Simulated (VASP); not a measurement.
# CoPd (R-3m) in VASP: a series of runs

Runs on CoPd. Level: PBEsol+U. Tasks: single point.

Program: VASP 6.6.1. These are calculated values, not measurements. Logs are shortened: lines on timing, memory, paths and dates and some standing lists are left out, and cuts for length are marked.

## Step 1: The cell of the first run

Symmetry: R-3m, No. 166, trigonal system. The conventional cell has a = 2.692 Å, b = 2.692 Å, c = 12.882 Å, α = 90.00°, β = 90.00°, γ = 120.00°. Co (site symmetry -3m) has 6 Pd at 2.65 Å and 6 Co at 2.69 Å within 3.5 Å. Pd (site symmetry -3m) has 6 Co at 2.65 Å and 6 Pd at 2.69 Å within 3.5 Å.

## Step 2: Single point, PBEsol+U, collinear spin, ferromagnetic start

INCAR reads:

```
SYSTEM = CoPd
PREC = Accurate
ENCUT = 520
EDIFF = 1E-6
ISMEAR = -1
SIGMA = 0.1
LREAL = .FALSE.
LASPH = .TRUE.
NELM = 150
ALGO = Normal
ISIF = 2
LWAVE = .FALSE.
LCHARG = .FALSE.
ISPIN = 2
MAGMOM = 2 0
LORBIT = 11
LMAXMIX = 4
LDAU = .TRUE.
LDAUTYPE = 2
LDAUL = 2 2
LDAUU = 1 1
LDAUJ = 0 0
LDAUPRINT = 1
GGA = PS
NBANDS = 20
```

KPOINTS reads:

```
regular mesh
0
G
  14 14 14
  0 0 0
```

POSCAR reads:

```
CoPd
1.0
    1.3459330638      0.7770748167      4.2939193827
   -1.3459330638      0.7770748167      4.2939193827
    0.0000000000     -1.5541496334      4.2939193827
Co Pd
1 1
Direct
    0.0000000000      0.0000000000      0.0000000000
    0.5000000000      0.5000000000      0.5000000000
```

Potentials or basis: VASP PAW PBE potentials, release 64 (Co, Pd).

Command:

```console
cat potpaw_PBE.64/Co/POTCAR potpaw_PBE.64/Pd/POTCAR > POTCAR
mpirun -np 1 vasp_std > vasp.out
```

OUTCAR:

```text
SYSTEM = CoPd
   PREC = Accurate
   ENCUT = 520
   EDIFF = 1E-6
   ISMEAR = -1
   LREAL = .FALSE.
   LASPH = .TRUE.
   NELM = 150
   ISIF = 2
   ISPIN = 2
   LORBIT = 11
   GGA = PS

 ion  position               nearest neighbor table
   1  0.000  0.000  0.000-   2 2.65   2 2.65   2 2.65   2 2.65   2 2.65   2 2.65
   2  0.500  0.500  0.500-   1 2.65   1 2.65   1 2.65   1 2.65   1 2.65   1 2.65

  LATTYP: Found a trigonal (rhomboedric) cell.
 ALAT       =     4.5665221721
 COS(alpha) =     0.8262576152

  Lattice vectors:

 A1 = (   1.3459330638,   0.7770748167,   4.2939193827)
 A2 = (  -1.3459330638,   0.7770748167,   4.2939193827)
 A3 = (   0.0000000000,  -1.5541496334,   4.2939193827)

Analysis of symmetry for initial positions (statically):
=====================================================================
 Subroutine PRICEL returns:
 Original cell was already a primitive cell.

 Routine SETGRP: Setting up the symmetry group for a
 trigonal (rhombohedral) supercell.

 Subroutine GETGRP returns: Found 12 space group operations
 (whereof 12 operations were pure point group operations)
 out of a pool of 12 trial point group operations.

The static configuration has the point symmetry D_3d.

Analysis of symmetry for dynamics (positions and initial velocities):
=====================================================================
 Subroutine PRICEL returns:
 Original cell was already a primitive cell.

 Routine SETGRP: Setting up the symmetry group for a
 trigonal (rhombohedral) supercell.

 Subroutine GETGRP returns: Found 12 space group operations
 (whereof 12 operations were pure point group operations)
 out of a pool of 12 trial point group operations.

The dynamic configuration has the point symmetry D_3d.

Analysis of structural, dynamic, and magnetic symmetry:
=====================================================================
[... 208 lines left out ...]
  o =  0.8245  v =  0.0000  0.0000  0.0000  0.0000  0.0000 -0.6396  0.0000 -0.0000  0.7687 -0.0000      0.0000  0.0000  0.0000  0.0000  0.0000  0.0000  0.0000  0.0000  0.0000  0.0000
  o =  0.8245  v =  0.0000  0.0000  0.0000  0.0000  0.0000  0.0000  0.7687 -0.0000 -0.0000 -0.6396      0.0000  0.0000  0.0000  0.0000  0.0000  0.0000  0.0000  0.0000  0.0000  0.0000
  o =  0.8669  v =  0.0000  0.0000  0.0000  0.0000  0.0000 -0.7687  0.0000  0.0000 -0.6396  0.0000      0.0000  0.0000  0.0000  0.0000  0.0000  0.0000  0.0000  0.0000  0.0000  0.0000
  o =  0.8669  v =  0.0000  0.0000  0.0000  0.0000  0.0000  0.0000 -0.6396 -0.0000 -0.0000 -0.7687      0.0000  0.0000  0.0000  0.0000  0.0000  0.0000  0.0000  0.0000  0.0000  0.0000
  o =  0.8801  v =  0.0000  0.0000  1.0000  0.0000 -0.0000  0.0000  0.0000  0.0000  0.0000  0.0000      0.0000  0.0000  0.0000  0.0000  0.0000  0.0000  0.0000  0.0000  0.0000  0.0000
  o =  0.8802  v = -0.9541  0.0000 -0.0000  0.2993  0.0000  0.0000  0.0000  0.0000  0.0000  0.0000      0.0000  0.0000  0.0000  0.0000  0.0000  0.0000  0.0000  0.0000  0.0000  0.0000
  o =  0.8802  v =  0.0000  0.2993 -0.0000  0.0000 -0.9541  0.0000  0.0000  0.0000  0.0000  0.0000      0.0000  0.0000  0.0000  0.0000  0.0000  0.0000  0.0000  0.0000  0.0000  0.0000
  o =  0.9051  v = -0.2993 -0.0000  0.0000 -0.9541 -0.0000  0.0000  0.0000  0.0000  0.0000  0.0000      0.0000  0.0000  0.0000  0.0000  0.0000  0.0000  0.0000  0.0000  0.0000  0.0000
  o =  0.9051  v =  0.0000  0.9541  0.0000 -0.0000  0.2993  0.0000  0.0000  0.0000  0.0000  0.0000      0.0000  0.0000  0.0000  0.0000  0.0000  0.0000  0.0000  0.0000  0.0000  0.0000

 number of electron      18.9999998 magnetization       2.2014278

 Free energy of the ion-electron system (eV)
  ---------------------------------------------------
  ext. energy  EPLUGINS =         0.00000000
  ---------------------------------------------------
  free energy    TOTEN  =       -12.05729843 eV

  energy without entropy =      -11.98126723  energy(sigma->0) =      -12.01928283

 E-fermi :   9.3654     XC(G=0): -13.1447

 val. band max:        9.3651849125   @ k =  -0.2143   0.3571   0.0714
 cond. band min:       9.3664803358   @ k =  -0.2143  -0.3571   0.0714
 fundamental gap:      0.0012954234
 Fermi energy:         9.3654087923

 spin component 1

 k-point     1 :       0.0000    0.0000    0.0000
  band No.  band energies     occupation
      1       1.3991      1.00000
      2       3.6566      1.00000
      3       5.7895      1.00000
      4       5.7895      1.00000
      5       6.1680      1.00000
      6       6.1680      1.00000
[... 1097 lines left out ...]
     19      32.0687      0.00000
     20      32.2451      0.00000

 [... further k-points ...]

------------------------ aborting loop because EDIFF is reached ----------------------------------------

  FORCE on cell =-STRESS in cart. coord.  units (eV):
  Direction    XX          YY          ZZ          XY          YZ          ZX
  --------------------------------------------------------------------------------------
  -------------------------------------------------------------------------------------
  Total       -1.9504246     -1.9504246     -1.6659652      0.0000000      0.0000000      0.0000000
  in kB     -115.9707091   -115.9707091    -99.0569795      0.0000000      0.0000000      0.0000000
  external PRESSURE =    -110.3327992 kB  Pullay stress =       0.0000000 kB

 VOLUME and BASIS-vectors are now :
 -----------------------------------------------------------------------------
  energy-cutoff  :      520.00
  volume of cell :       26.95
      direct lattice vectors                 reciprocal lattice vectors
     1.345933064  0.777074817  4.293919383     0.371489499  0.214479562  0.077629155
    -1.345933064  0.777074817  4.293919383    -0.371489499  0.214479562  0.077629155
     0.000000000 -1.554149633  4.293919383     0.000000000 -0.428959125  0.077629155

 POSITION                                       TOTAL-FORCE (eV/Angst)
 -----------------------------------------------------------------------------------
      0.00000      0.00000      0.00000         0.000000     -0.000000     -0.000000
      0.00000      0.00000      6.44088        -0.000000      0.000000      0.000000
 -----------------------------------------------------------------------------------
    total drift:                                0.000000     -0.000000      0.000000

  FREE ENERGIE OF THE ION-ELECTRON SYSTEM (eV)
  ---------------------------------------------------
  free  energy   TOTEN  =       -12.0572984253 eV

  energy  without entropy=      -11.9812672308  energy(sigma->0) =      -12.01928283

 total charge

# of ion       s       p       d       tot
------------------------------------------
    1        0.416   0.379   7.170   7.966
    2        0.520   0.547   8.569   9.637
--------------------------------------------------
tot          0.936   0.926  15.740  17.602

 magnetization (x)

# of ion       s       p       d       tot
------------------------------------------
    1       -0.008  -0.027   2.051   2.016
    2       -0.012  -0.045   0.288   0.231
--------------------------------------------------
tot         -0.020  -0.072   2.339   2.247
```

Wall time 11 min (1 thread of Intel Xeon 6975P-C, shared host); peak memory 0.44 GiB.

What came out:

```
Free energy                                           : -12.0573 eV
Pressure                                              : -11.0 GPa
Net moment                                            : 2.20 μB per cell
Site moments                                          : Co +2.02; Pd +0.23 μB
Valence electrons inside the program's atomic spheres : Co 7.97; Pd 9.64
```

Stress tensor (GPa, compression positive):
```
-11.60   0.00   0.00
  0.00 -11.60   0.00
  0.00   0.00  -9.91
```

Eigenvalues of the final occupation matrices:
| site | spin | trace | eigenvalues |
| --- | --- | --- | --- |
| site 1 d | 1 | 4.62 | 0.92 0.92 0.92 0.93 0.93 |
| site 1 d | 2 | 2.57 | 0.43 0.43 0.56 0.56 0.59 |
| site 2 d | 1 | 4.45 | 0.88 0.88 0.88 0.91 0.91 |
| site 2 d | 2 | 4.16 | 0.78 0.82 0.82 0.87 0.87 |

Caveat: the cell stands under tension; the PAW data sets were made with another functional, which shifts forces and pressure a little; the U is typed as a test and isn't derived for this compound. The state reached can hang on the start; a lower one may exist.

(Continued in part 2 of 2.)
